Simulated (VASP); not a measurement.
## CdAg: electric field gradients with PBEsol

Crystal: CdAg.

```
Cd Ag
1.0
     3.28499    0.00000    0.00000
     0.00000    3.28499    0.00000
     0.00000    0.00000    3.28499
Cd Ag
1 1
Direct
  0.50000 0.50000 0.50000
  0.00000 0.00000 0.00000
```

```
Program                : VASP 6.6.1
Task                   : electric field gradients
Functional             : PBEsol
Potentials or basis    : VASP PAW PBE potentials, release 64 (Cd, Ag)
Cutoff                 : 520 eV
k mesh                 : 12 × 12 × 12
Occupations            : fermi-dirac, width 0.05 eV
Spin                   : no spin polarisation
Dipole correction      : no
Further INCAR settings : ALGO = Normal; EDIFF = 1e-08; NBANDS = 18
```

The pressure is 2.7 GPa and the band gap on the k mesh is zero (an odd number of electrons rules out a gap without spin polarisation). The largest electric field gradient by atom is under 0.05 V/Å² on every atom.

Levels at points of the mesh, in eV from the Fermi level:
| k point | band 9 | band 10 | band 11 | band 12 | band 13 | band 14 |
| --- | --- | --- | --- | --- | --- | --- |
| (0.00, 0.00, 0.00) | -4.33 | -4.33 | -4.33 | 5.14 | 5.14 | 5.14 |
| (0.50, 0.00, 0.00) | -5.07 | -4.80 | -4.53 | -2.88 | 10.70 | 10.70 |
| (0.50, 0.50, 0.00) | -4.42 | -4.08 | -1.57 | -1.57 | 1.63 | 2.05 |
| (0.50, 0.50, 0.50) | -4.05 | -4.05 | 2.60 | 4.27 | 4.27 | 4.27 |

Run time: 18 s on 1 thread of Intel(R) Xeon(R) Platinum 8488C (Sapphire Rapids) (shared host), peak memory 0.17 GiB.

Caveat: the PAW data sets were made with another functional, which shifts forces and pressure a little.
